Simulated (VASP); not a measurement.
# O (R-3m) in VASP: single point with r2SCAN

Aim: the single point of O with r2SCAN.

Everything below comes from runs of VASP 6.6.1. Logs are shortened: lines on timing, memory, paths and dates and some standing lists are left out, and cuts for length are marked.

## 1. The cell of the first run

Symmetry: R-3m, No. 166, trigonal system. Conventional cell: a = 2.847 Å, b = 2.847 Å, c = 9.714 Å, α = 90.00°, β = 90.00°, γ = 120.00°. Within 1.5 Å of O (site symmetry 3m) lie 1 O at 1.12 Å.

## 2. Single point, r2SCAN (strain +0.000 along x and y, -0.050 along z)

Contents of POSCAR:

```
O
1.0
    1.4233490221      0.8217709410      3.2378850000
   -1.4233490221      0.8217709410      3.2378850000
    0.0000000000     -1.6435418821      3.2378850000
O
2
Direct
    0.0577000000      0.0577000000      0.0577000000
    0.9423000000      0.9423000000      0.9423000000
```

Contents of INCAR.step1:

```
  PREC = Accurate
  ENCUT = 520
  ISMEAR = 0
  SIGMA = 0.15
  LREAL = F
  LASPH = T
  NELM = 100
  NBANDS = 13
  GGA = PE
  ALGO = Normal
  EDIFF = 1E-4
  LWAVE = T
  LCHARG = F
```

Contents of INCAR.step2:

```
  PREC = Accurate
  ENCUT = 520
  EDIFF = 1E-6
  ISMEAR = 0
  SIGMA = 0.15
  LREAL = F
  LASPH = T
  NELM = 100
  ALGO = Normal
  ISIF = 2
  LWAVE = F
  LCHARG = F
  METAGGA = R2SCAN
  LMIXTAU = T
  NBANDS = 13
  ISTART = 1
```

Contents of KPOINTS:

```
regular mesh
0
Gamma
  21 21 21
```

Potentials or basis: VASP PAW PBE potentials, release 64 (O).

Command:

```sh
> cat potpaw_PBE.64/O/POTCAR > POTCAR
> cp INCAR.step1 INCAR
> mpirun -np 1 vasp_std > vasp.out
> cp INCAR.step2 INCAR
> mpirun -np 1 vasp_std > vasp.out
```

OUTCAR:

```text
PREC = Accurate
   ENCUT = 520
   EDIFF = 1E-6
   ISMEAR = 0
   LREAL = F
   LASPH = T
   NELM = 100
   ISIF = 2
   METAGGA = R2SCAN
   ISTART = 1

 ion  position               nearest neighbor table
   1  0.058  0.058  0.058-   2 1.12
   2  0.942  0.942  0.942-   1 1.12

  LATTYP: Found a trigonal (rhomboedric) cell.
 ALAT       =     3.6311333205
 COS(alpha) =     0.6926958532

  Lattice vectors:

 A1 = (   1.4233490221,   0.8217709410,   3.2378850000)
 A2 = (  -1.4233490221,   0.8217709410,   3.2378850000)
 A3 = (   0.0000000000,  -1.6435418821,   3.2378850000)

Analysis of symmetry for initial positions (statically):
=====================================================================
 Subroutine PRICEL returns:
 Original cell was already a primitive cell.

 Routine SETGRP: Setting up the symmetry group for a
 trigonal (rhombohedral) supercell.

 Subroutine GETGRP returns: Found 12 space group operations
 (whereof 12 operations were pure point group operations)
 out of a pool of 12 trial point group operations.

The static configuration has the point symmetry D_3d.

Analysis of symmetry for dynamics (positions and initial velocities):
=====================================================================
 Subroutine PRICEL returns:
 Original cell was already a primitive cell.

 Routine SETGRP: Setting up the symmetry group for a
 trigonal (rhombohedral) supercell.

 Subroutine GETGRP returns: Found 12 space group operations
 (whereof 12 operations were pure point group operations)
 out of a pool of 12 trial point group operations.

The dynamic configuration has the point symmetry D_3d.

 Subroutine INISYM returns: Found 12 space group operations
 (whereof 12 operations are pure point group operations),
 and found     1 'primitive' translations

----------------------------------------------------------------------------------------

                                     Primitive cell

  volume of cell :      22.7235

  direct lattice vectors                    reciprocal lattice vectors
     1.423349022  0.821770941  3.237885000     0.351284184  0.202814018  0.102947861
    -1.423349022  0.821770941  3.237885000    -0.351284184  0.202814018  0.102947861
     0.000000000 -1.643541882  3.237885000     0.000000000 -0.405628037  0.102947861

  length of vectors
     3.631133321  3.631133321  3.631133321     0.418488191  0.418488191  0.418488191
[... 82 lines left out ...]
   LREAL  =      F    real-space projection
   EDIFFG = 0.1E-04   stopping-criterion for IOM
   NSW    =      0    number of steps for IOM
   IBRION =     -1    ionic relax: 0-MD 1-quasi-New 2-CG
   NFREE  =      0    steps in history (QN), initial steepest desc. (CG)
   ISIF   =      2    stress and relaxation
   ISYM   =      2    0-nonsym 1-usesym 2-fastsym
   POTIM  = 0.5000    time-step for ionic-motion
   TEBEG  =    0.0;   TEEND  =   0.0 temperature during run
   PSTRESS=    0.0 pullay stress
   NELECT =      12.0000    total number of electrons
   NUPDOWN=      -1.0000    fix difference up-down
   EMIN   =  10.00;   EMAX   =-10.00  energy-range for DOS
   EFERMI =   0.00;   METHOD = LEGACY
   ISMEAR =     0;   SIGMA  =   0.15  broadening in eV -4-tet -1-fermi 0-gaus
   EFERMI_NEDOS =   21; number of points for ismear=-14 and -15
   IALGO  =     38    algorithm
   IMIX   =      4    mixing-type and parameters
     AMIX     =   0.40;   BMIX     =  1.00
     AMIX_MAG =   1.60;   BMIX_MAG =  1.00
  volume/ion in A,a.u.               =      11.36        76.67
  Fermi-wavevector in a.u.,A,eV,Ry     =   1.323255  2.500590 23.823862  1.751004
  Thomas-Fermi vector in A             =   2.452877
   LORBIT       =      0    0 simple, 1 ext, 2 COOP (PROOUT), +10 PAW based schemes
   METAGGA = R2SCAN    functional components
   LHFCALC =     F    Hartree Fock is set to
   AEXX    =    0.0000 exact exchange contribution
   IVDW    =     0    specifies the selected vdW correction
   LEPSILON=     F    determine dielectric tensor
   LRPA    =     F    only Hartree local field effects (RPA)
 non-spin polarized calculation
 Gauss-broadening in eV      SIGMA  =   0.15
  energy-cutoff  :      520.00
  volume of cell :       22.72
 maximum number of plane-waves:       625
   NGX = 13   NGY = 13   NGZ = 13

 number of electron      12.0000000 magnetization

 Free energy of the ion-electron system (eV)
  ---------------------------------------------------
  ext. energy  EPLUGINS =         0.00000000
  ---------------------------------------------------
  free energy    TOTEN  =       -10.48899561 eV

  energy without entropy =      -10.46648203  energy(sigma->0) =      -10.47773882

 E-fermi :   0.9592     XC(G=0):  -9.9717

 val. band max:        0.9587217944   @ k =   0.4286   0.0952   0.0000
 cond. band min:       0.9594650424   @ k =   0.4762   0.0000   0.0000
 fundamental gap:      0.0007432480
 Fermi energy:         0.9592078659

 k-point     1 :       0.0000    0.0000    0.0000
  band No.  band energies     occupation
      1     -30.6726      2.00000
      2     -13.7462      2.00000
      3      -9.4462      2.00000
      4      -7.2219      2.00000
      5      -7.2219      2.00000
      6       1.5180      0.00000
      7       1.5180      0.00000
      8       9.4364      0.00000
      9      14.9557      0.00000
     10      17.4448      0.00000
     11      21.9573      0.00000
     12      22.6514      0.00000
     13      22.6514      0.00000
[... 354 lines left out ...]
  band No.  band energies     occupation
      1     -30.3852      2.00000
      2     -13.7081      2.00000
      3      -9.4046      2.00000
      4      -8.0284      2.00000
      5      -7.5657      2.00000
      6       0.3813      2.00000
      7       0.9887      0.78116
      8      12.4886      0.00000
      9      14.2243      0.00000
     10      16.1502      0.00000
     11      19.0910      0.00000
     12      20.7618      0.00000
     13      24.2909      0.00000

 [... further k-points ...]
[... 5 lines left out ...]
  --------------------------------------------------------------------------------------
  -------------------------------------------------------------------------------------
  Total       -1.2869911     -1.2869911     13.8162409      0.0000000     -0.0000000      0.0000000
  in kB      -90.7426120    -90.7426120    974.1495199      0.0000000     -0.0000000      0.0000000
  external PRESSURE =     264.2214320 kB  Pullay stress =       0.0000000 kB

 VOLUME and BASIS-vectors are now :
 -----------------------------------------------------------------------------
  energy-cutoff  :      520.00
  volume of cell :       22.72
      direct lattice vectors                 reciprocal lattice vectors
     1.423349022  0.821770941  3.237885000     0.351284184  0.202814018  0.102947861
    -1.423349022  0.821770941  3.237885000    -0.351284184  0.202814018  0.102947861
     0.000000000 -1.643541882  3.237885000     0.000000000 -0.405628037  0.102947861

 POSITION                                       TOTAL-FORCE (eV/Angst)
 -----------------------------------------------------------------------------------
      0.00000     -0.00000      0.56048         0.000000     -0.000000     11.446025
      0.00000     -0.00000      9.15318         0.000000      0.000000    -11.446025
 -----------------------------------------------------------------------------------
    total drift:                                0.000000     -0.000000      0.000000

  FREE ENERGIE OF THE ION-ELECTRON SYSTEM (eV)
  ---------------------------------------------------
  free  energy   TOTEN  =       -10.4889956134 eV

  energy  without entropy=      -10.4664820269  energy(sigma->0) =      -10.47773882
```

OUTCAR.step1:

```text
PREC = Accurate
   ENCUT = 520
   ISMEAR = 0
   LREAL = F
   LASPH = T
[... 605 lines left out ...]
 -----------------------------------------------------------------------------------
      0.00000     -0.00000      0.56048         0.000000     -0.000000     11.857126
      0.00000     -0.00000      9.15318         0.000000      0.000000    -11.857126
 -----------------------------------------------------------------------------------
    total drift:                                0.000000     -0.000000      0.000000

  FREE ENERGIE OF THE ION-ELECTRON SYSTEM (eV)
  ---------------------------------------------------
  free  energy   TOTEN  =        -8.7764453597 eV

  energy  without entropy=       -8.7532150659  energy(sigma->0) =       -8.76483021
```

OSZICAR.step1:

```text
N       E                     dE             d eps       ncg     rms          rms(c)
DAV:   1     0.376317199814E+02    0.37632E+02   -0.63976E+03 23693   0.853E+02
DAV:   2    -0.791776742325E+01   -0.45549E+02   -0.43984E+02 29680   0.186E+02
DAV:   3    -0.917589839738E+01   -0.12581E+01   -0.12426E+01 26687   0.281E+01
DAV:   4    -0.917943032106E+01   -0.35319E-02   -0.35317E-02 26871   0.181E+00
DAV:   5    -0.917944364747E+01   -0.13326E-04   -0.13326E-04 26143   0.104E-01    0.494E+00
DAV:   6    -0.884609508876E+01    0.33335E+00   -0.29392E-01 27146   0.498E+00    0.252E+00
DAV:   7    -0.877402232886E+01    0.72073E-01   -0.23403E-01 28081   0.438E+00    0.555E-01
DAV:   8    -0.877641332560E+01   -0.23910E-02   -0.13680E-02 24296   0.105E+00    0.118E-01
DAV:   9    -0.877651270630E+01   -0.99381E-04   -0.10348E-03 28511   0.270E-01    0.667E-02
DAV:  10    -0.877644535970E+01    0.67347E-04   -0.22051E-04 23500   0.127E-01
   1 F= -.87764454E+01 E0= -.87648302E+01  d E =-.232303E-01
```

Run time: 18 min. Hardware: 1 thread of Intel Xeon Platinum 8259CL at 2.50GHz (Skylake/Cascade Lake), shared host; peak memory 0.31 GiB.

Results:

- Free energy: -10.4890 eV
- Pressure: 26.4 GPa
- Largest force: 11.446 eV/Å
- Band gap on the k mesh: zero (bands 6 and 7 overlap by 1.40 eV)

Forces in eV/Å, atoms in the order of the input:
```
O     0.000   0.000  11.446
O     0.000   0.000 -11.446
```

Caveat: the cell differs from its parent crystal (strain +0.000 along x and y, -0.050 along z); the standard files for N, O and F lose accuracy on very short bonds; spin is off for a triplet molecule; the stress differs along the axes, from -9 to 97 GPa; the PAW data sets were made with another functional, which shifts forces and pressure a little.
